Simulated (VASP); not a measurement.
## Lattice of In2Ni3Se2 across functionals and dispersion corrections

Wanted: equilibrium cells of In2Ni3Se2 at many levels, with their cost. The levels: LDA, PBEsol, r2SCAN, r2SCAN + rVV10, AM05, rev-vdW-DF2 and optB88-vdW. The start is a computed cell from the Materials Project.

Main program and level: VASP 6.6.1; LDA, spin-polarised from a ferromagnetic start; plane waves and PAW (In_d, Ni, Se), in the first sound run; inputs show where later runs differ.

This is a report of a sequence of runs, with most program output left out.

## 1. The structure

Before any relaxation, the start is as follows. The structure is trigonal, space group R-3m (No. 166). The conventional cell has a = 5.420 Å, b = 5.420 Å, c = 14.152 Å, α = 90.00°, β = 90.00°, γ = 120.00°. Nearest to In lie 6 Ni at 2.83 Å and 6 Se at 3.21 Å. In has 6 Ni at 2.71 Å and 2 Se at 3.07 Å nearest. Nearest to Ni lie 2 Se at 2.27 Å. Se has 3 Ni at 2.27 Å and 4 In at 3.07 to 3.21 Å nearest. Farther neighbours and most contacts between anions are not listed.

As a file:

```xyz
7
Lattice="2.7101 1.5647 4.7175 -2.7101 1.5647 4.7175 0.0000 -3.1293 4.7175" Properties=species:S:1:pos:R:3 pbc="T T T"
In    0.0000    0.0000    0.0000
In    0.0000    0.0000    7.0762
Ni    0.0000   -1.5647    2.3587
Ni   -1.3550    0.7823    2.3587
Ni    1.3550    0.7823    2.3587
Se    0.0000    0.0000    4.0022
Se    0.0000    0.0000   10.1502
```

## 2. Relaxation with LDA

Properties are meant for the cell that this level of theory prefers, so cell and atoms are relaxed first (ISIF = 3) until forces and stress are small; EDIFFG sets the threshold. LDA, the lowest rung, knows the local density alone.

INCAR reads:

```
SYSTEM = In2Ni3Se2
PREC = Accurate
ENCUT = 520
EDIFF = 1E-06
NELM = 100
ISMEAR = -1
SIGMA = 0.05
LREAL = .FALSE.
ALGO = Normal
GGA = CA
NBANDS = 47
ISPIN = 2
MAGMOM = 0 0 1 1 1 0 0
LASPH = .TRUE.
LMAXMIX = 4
LORBIT = 11
LWAVE = .FALSE.
LCHARG = .FALSE.
KPAR = 8
IBRION = 2
NSW = 60
ISIF = 3
EDIFFG = -0.01
```

POSCAR reads:

```
In2Ni3Se2
1.0
    2.7100825649      1.5646668984      4.7174557328
   -2.7100825649      1.5646668984      4.7174557328
    0.0000000000     -3.1293337967      4.7174557328
In Ni Se
2 3 2
Direct
    0.0000000000      0.0000000000      0.0000000000
    0.5000000000      0.5000000000      0.5000000000
    0.0000000000      0.0000000000      0.5000000000
    0.0000000000      0.5000000000      0.0000000000
    0.5000000000      0.0000000000      0.0000000000
    0.2827914800      0.2827914800      0.2827914800
    0.7172085200      0.7172085200      0.7172085200
```

KPOINTS reads:

```
Automatic mesh
0
Gamma
5 5 5
0 0 0
```

PAW data sets: In_d, Ni and Se (PBE family, release 64).

On the command line:

```
$ mpirun -np 8 vasp_std
```

Wall time 8.3 min (8 MPI ranks of AMD EPYC 7R43, shared host); peak memory 2.7 GiB; 65 min of CPU time.

The moments of the start collapse, so the state is non-magnetic; other starts or orders were not tried. The k-mesh is coarse for a metal. The PAW data sets were made with PBE, though LDA sets exist; this is a small mismatch. The run keeps the 12 symmetry operations of its start, so it cannot find a distortion of lower symmetry.

Step by step:

```tsv
step	energy less that of the first step (eV)	largest force (eV/Å)	pressure (GPa)	volume (Å³)
1	0.0000	0.2192	-5.27	120.02
2	-0.0284	1.1422	4.94	110.49
3	-0.0942	0.4835	-0.19	114.65
4	-0.1114	0.1995	-0.05	113.72
5	-0.1148	0.0180	0.06	113.09
6	-0.1148	0.0093	0.11	113.06
7	-0.1148	0.0192	-0.16	113.24
8	-0.1148	0.0016	-0.08	113.13
9	-0.1148	0.0020	0.00	113.11
```

```tsv
conventional cell, symmetrised	before	after	change
a (Å)	5.420	5.294	-2.3 %
b (Å)	5.420	5.294	-2.3 %
c (Å)	14.152	13.979	-1.2 %
volume (Å³/atom)	17.15	16.16	-5.8 %
```

The atoms that moved most (Å, as changes of fractional coordinates times the final cell):

```tsv
atom	dx	dy	dz	length
Se7	0.000	0.000	-0.029	0.029
Se6	0.000	0.000	0.029	0.029
```

Final coordinates:

```
In Ni Se
1.0
     2.64706    1.52828    4.65977
    -2.64706    1.52828    4.65977
     0.00000   -3.05656    4.65977
In Ni Se
2 3 2
Direct
  0.00000 0.00000 0.00000
  0.50000 0.50000 0.50000
  0.00000 0.00000 0.50000
  0.00000 0.50000 0.00000
  0.50000 0.00000 0.00000
  0.28490 0.28490 0.28490
  0.71510 0.71510 0.71510
```

Numbers from this step:

| Property | Result |
| --- | --- |
| electrons | 68 |
| bands | 47 |
| irreducible k-points | 19 |
| symmetry operations | 12 |
| free energy (TOTEN) | -37.25 eV |
| energy at zero smearing | -37.23 eV |
| Fermi energy | 8.359 eV |
| pressure | 0.003462 GPa |
| metallic | yes |
| SCF cycles over all ionic steps | 82 |

The spin moment in the PAW sphere vanishes on all atoms.

It ends with a largest force of 0.002 eV/Å and a pressure of 0.00 GPa. The conventional cell has a = 5.294 and c = 13.979 Å.

## 3. Relaxation with PBEsol

This step: PBEsol, spin-polarised from a ferromagnetic start; plane waves and PAW (In_d, Ni, Se) (VASP 6.6.1).

PBEsol restores the gradient expansion of exchange and is tuned for the cells of solids.

INCAR: that of step 2 with these lines changed.

```diff
@@ -9,3 +9,3 @@
 ALGO = Normal
-GGA = CA
+GGA = PS
 NBANDS = 47
```

POSCAR is that of step 2.

KPOINTS is that of step 2.

On the command line:

```
$ mpirun -np 8 vasp_std
```

Elapsed: 5.1 min, on 8 MPI ranks; peak memory 3.4 GiB.

The PAW data sets were made with PBE, which is usual practice but a small mismatch for other functionals.

Relaxation path:

```tsv
step	energy less that of the first step (eV)	largest force (eV/Å)	pressure (GPa)	volume (Å³)
1	0.0000	0.0499	-2.17	120.02
2	-0.0140	0.4339	1.27	116.04
3	-0.0189	0.3009	0.12	117.36
4	-0.0256	0.0997	0.06	116.86
5	-0.0264	0.0077	-0.06	116.62
```

```tsv
conventional cell, symmetrised	before	after	change
a (Å)	5.420	5.351	-1.3 %
b (Å)	5.420	5.351	-1.3 %
c (Å)	14.152	14.110	-0.3 %
volume (Å³/atom)	17.15	16.66	-2.8 %
```

The atoms that moved most (Å, as changes of fractional coordinates times the final cell):

```tsv
atom	dx	dy	dz	length
Se6	0.000	0.000	0.022	0.022
Se7	0.000	0.000	-0.022	0.022
```

The relaxed structure:

```xyz
7
Lattice="2.6754 1.5446 4.7034 -2.6754 1.5446 4.7034 0.0000 -3.0892 4.7034" Properties=species:S:1:pos:R:3 pbc="T T T"
In    0.0000    0.0000    0.0000
In    0.0000    0.0000    7.0552
Ni    0.0000   -1.5446    2.3517
Ni   -1.3377    0.7723    2.3517
Ni    1.3377    0.7723    2.3517
Se    0.0000    0.0000    4.0125
Se    0.0000    0.0000   10.0978
```

Numbers from this step:

```
free energy (TOTEN)             : -34.58 eV
energy at zero smearing         : -34.57 eV
Fermi energy                    : 8.155 eV
pressure                        : -0.06280 GPa
SCF cycles over all ionic steps : 52
```

It ends at 16.66 Å³/atom, -2.8 % from the start, with -0.06 GPa left. The conventional cell has a = 5.351 and c = 14.110 Å.

## 4. Relaxation with r2SCAN

This step: r2SCAN, spin-polarised from a ferromagnetic start; plane waves and PAW (In_d, Ni, Se) (VASP 6.6.1).

r2SCAN adds the kinetic-energy density, costs more than a GGA and is run with LASPH.

INCAR: that of step 3 with these lines changed.

```diff
@@ -9,3 +9,4 @@
 ALGO = Normal
-GGA = PS
+METAGGA = R2SCAN
+LASPH = .TRUE.
 NBANDS = 47
@@ -13,3 +14,2 @@
 MAGMOM = 0 0 1 1 1 0 0
-LASPH = .TRUE.
 LMAXMIX = 4
```

POSCAR is that of step 3.

KPOINTS is that of step 3.

On the command line:

```
$ mpirun -np 8 vasp_std
```

Wall time 15 min (8 MPI ranks); peak memory 3.6 GiB.

Step by step:

```tsv
step	energy less that of the first step (eV)	largest force (eV/Å)	pressure (GPa)	volume (Å³)
1	0.0000	0.0999	0.14	120.02
2	-0.0009	0.0489	0.06	120.29
3	-0.0012	0.0151	-0.04	120.62
4	-0.0012	0.0000	-0.06	120.55
5	-0.0012	0.0065	-0.04	120.52
```

```tsv
conventional cell, symmetrised	before	after	change
a (Å)	5.420	5.425	+0.1 %
b (Å)	5.420	5.425	+0.1 %
c (Å)	14.152	14.184	+0.2 %
volume (Å³/atom)	17.15	17.22	+0.4 %
```

The relaxed structure:

```
In Ni Se
1.0
     2.71265    1.56615    4.72789
    -2.71265    1.56615    4.72789
     0.00000   -3.13230    4.72789
In Ni Se
2 3 2
Direct
  0.00000 0.00000 0.00000
  0.50000 0.50000 0.50000
  0.00000 0.00000 0.50000
  0.00000 0.50000 0.00000
  0.50000 0.00000 0.00000
  0.28215 0.28215 0.28215
  0.71785 0.71785 0.71785
```

It ends at 17.22 Å³/atom, +0.4 % from the start, with -0.04 GPa left. The conventional cell has a = 5.425 and c = 14.184 Å.

## 5. Relaxation with r2SCAN + rVV10

This step: r2SCAN with rVV10, spin-polarised from a ferromagnetic start; plane waves and PAW (In_d, Ni, Se) (VASP 6.6.1).

LUSE_VDW switches on a nonlocal correlation term for dispersion.

INCAR: that of step 4 with these lines changed.

```diff
@@ -10,2 +10,6 @@
 METAGGA = R2SCAN
+LUSE_VDW = .TRUE.
+IVDW_NL = 2
+BPARAM = 11.95
+CPARAM = 0.0093
 LASPH = .TRUE.
```

POSCAR is that of step 4.

KPOINTS is that of step 4.

On the command line:

```
$ mpirun -np 8 vasp_std
```

It took 29 min on 8 MPI ranks; peak memory 5.9 GiB.

Relaxation path:

```tsv
step	energy less that of the first step (eV)	largest force (eV/Å)	pressure (GPa)	volume (Å³)
1	0.0000	0.0569	-1.03	120.02
2	-0.0016	0.1849	0.78	118.12
3	-0.0037	0.0803	0.00	118.93
4	-0.0037	0.0775	-0.02	118.95
5	-0.0043	0.0287	-0.07	118.79
6	-0.0044	0.0133	-0.05	118.66
7	-0.0044	0.0081	-0.04	118.67
```

```tsv
conventional cell, symmetrised	before	after	change
a (Å)	5.420	5.393	-0.5 %
b (Å)	5.420	5.393	-0.5 %
c (Å)	14.152	14.133	-0.1 %
volume (Å³/atom)	17.15	16.95	-1.1 %
```

Final coordinates:

```xyz
7
Lattice="2.6967 1.5569 4.7110 -2.6967 1.5569 4.7110 0.0000 -3.1138 4.7110" Properties=species:S:1:pos:R:3 pbc="T T T"
In    0.0000    0.0000    0.0000
In    0.0000    0.0000    7.0664
Ni    0.0000   -1.5569    2.3555
Ni   -1.3483    0.7785    2.3555
Ni    1.3483    0.7785    2.3555
Se    0.0000    0.0000    4.0009
Se    0.0000    0.0000   10.1320
```

It ends at 16.95 Å³/atom, -1.1 % from the start, with -0.04 GPa left. The conventional cell has a = 5.393 and c = 14.133 Å. Against plain r2SCAN, the dispersion term moves a by -0.6 % and c by -0.4 %.

## 6. Relaxation with AM05

This step: AM05, spin-polarised from a ferromagnetic start; plane waves and PAW (In_d, Ni, Se) (VASP 6.6.1).

AM05 is built from the electron gas and the surface model, and does well on lattice constants.

INCAR: that of step 5 with these lines changed.

```diff
@@ -9,8 +9,3 @@
 ALGO = Normal
-METAGGA = R2SCAN
-LUSE_VDW = .TRUE.
-IVDW_NL = 2
-BPARAM = 11.95
-CPARAM = 0.0093
-LASPH = .TRUE.
+GGA = AM
 NBANDS = 47
@@ -18,2 +13,3 @@
 MAGMOM = 0 0 1 1 1 0 0
+LASPH = .TRUE.
 LMAXMIX = 4
```

POSCAR is that of step 5.

KPOINTS is that of step 5.

On the command line:

```
$ mpirun -np 8 vasp_std
```

Elapsed: 5.3 min, on 8 MPI ranks; peak memory 3.4 GiB.

It ends at 16.62 Å³/atom, -3.0 % from the start, with 0.00 GPa left. The conventional cell has a = 5.343 and c = 14.123 Å.

## 7. Relaxation with rev-vdW-DF2

This step: rev-vdW-DF2, spin-polarised from a ferromagnetic start; plane waves and PAW (In_d, Ni, Se) (VASP 6.6.1).

rev-vdW-DF2 revises the exchange of vdW-DF2 for solids.

INCAR: that of step 6 with these lines changed.

```diff
@@ -9,3 +9,9 @@
 ALGO = Normal
-GGA = AM
+GGA = MK
+AGGAC = 0
+LUSE_VDW = .TRUE.
+PARAM1 = 0.1234
+PARAM2 = 0.711357
+ZAB_VDW = -1.8867
+LASPH = .TRUE.
 NBANDS = 47
@@ -13,3 +19,2 @@
 MAGMOM = 0 0 1 1 1 0 0
-LASPH = .TRUE.
 LMAXMIX = 4
```

POSCAR is that of step 6.

KPOINTS is that of step 6.

On the command line:

```
$ mpirun -np 8 vasp_std
```

It took 15 min on 8 MPI ranks; peak memory 6.5 GiB; 1.9 h of CPU time.

It ends at 17.28 Å³/atom, +0.8 % from the start, with -0.02 GPa left. The conventional cell has a = 5.426 and c = 14.238 Å.

## 8. Relaxation with optB88-vdW

This step: optB88-vdW, spin-polarised from a ferromagnetic start; plane waves and PAW (In_d, Ni, Se) (VASP 6.6.1).

optB88-vdW pairs nonlocal correlation with a B88-type exchange refitted to the binding of molecular dimers.

INCAR: that of step 7 with these lines changed.

```diff
@@ -9,8 +9,7 @@
 ALGO = Normal
-GGA = MK
+GGA = BO
 AGGAC = 0
 LUSE_VDW = .TRUE.
-PARAM1 = 0.1234
-PARAM2 = 0.711357
-ZAB_VDW = -1.8867
+PARAM1 = 0.1833333333
+PARAM2 = 0.22
 LASPH = .TRUE.
```

POSCAR is that of step 7.

KPOINTS is that of step 7.

On the command line:

```
$ mpirun -np 8 vasp_std
```

Elapsed: 17 min, on 8 MPI ranks; peak memory 6.5 GiB.

It ends at 17.74 Å³/atom, +3.4 % from the start, with 0.04 GPa left. The conventional cell has a = 5.481 and c = 14.318 Å.

## 9. The cells as a table

This step: relaxed cells at several levels; plane waves and PAW (VASP 6.6.1).

This step runs nothing: it gathers the runs above.

Lengths are those of the conventional cell; cost is the wall time of each run, as given at its step, times its ranks, without the set-up around it. Results by level, by row:

```tsv
level	volume (Å³/atom)	change from the start (%)	a (Å)	c (Å)	largest site moment (μB)	cost (core minutes)
LDA	16.16	-5.8	5.294	13.98	0	66.4
PBEsol	16.66	-2.8	5.351	14.11	0	41.1
r2SCAN	17.22	0.4	5.425	14.18	0	118
r2SCAN + rVV10	16.95	-1.1	5.393	14.13	0	231
AM05	16.62	-3	5.343	14.12	0	42.1
rev-vdW-DF2	17.28	0.8	5.426	14.24	0	117
optB88-vdW	17.74	3.4	5.481	14.32	0	136
```

## 10. What came out

| Property | Result |
| --- | --- |
| volume, LDA | 16.16 Å³/atom |
| volume, PBEsol | 16.66 Å³/atom |
| volume, r2SCAN | 17.22 Å³/atom |
| volume, r2SCAN + rVV10 | 16.95 Å³/atom |
| volume, AM05 | 16.62 Å³/atom |
| volume, rev-vdW-DF2 | 17.28 Å³/atom |
| volume, optB88-vdW | 17.74 Å³/atom |

What this shows: For In2Ni3Se2 the levels give volumes between 16.16 Å³/atom (LDA) and 17.74 Å³/atom (optB88-vdW), a spread of 9.8 %, while the cost of the finished runs spans a factor of 5.6. The costs hold the number of ionic steps as well as the price of the functional. All runs lost the moments they were started with, so they describe a non-magnetic state; an order that doesn't fit this cell would change the volume. Adding rVV10 to r2SCAN changes the volume by -1.5 % (a by -0.6 % and c by -0.4 %). Within 0.02 Å all end in space group R-3m; the runs can't lower the symmetry of the start. The k-sampling is coarse for a metal, so the Fermi level, moments, pressures and the shape of the cell carry errors. Only the typed magnetic starts were tried, so the magnetic ground state may differ and with it the other results. Each is a single relaxation on the plane waves of the start cell, so larger changes of volume carry a basis-set error that was not tested here. Zero-point and thermal expansion are not included.

[Lines on the potential files, build, host, timing and source positions are cut from VASP's logs without a mark.]

[Logs are printed without paths, hosts, clocks, repeated set-up lines and the standing remarks that a program may print on its own settings, such as how far it seeks lower states.]

[Hosts, paths, dates, database ids (printed as entryN), source tags and the programs' standing remarks are cut or masked in the printed files.]

[A measured line is paired with the nearest computed mode of its activity, which favours agreement.]

[In band tables of VASP the shares of atoms and orbitals are scaled to a sum of 1 inside the atoms' spheres.]
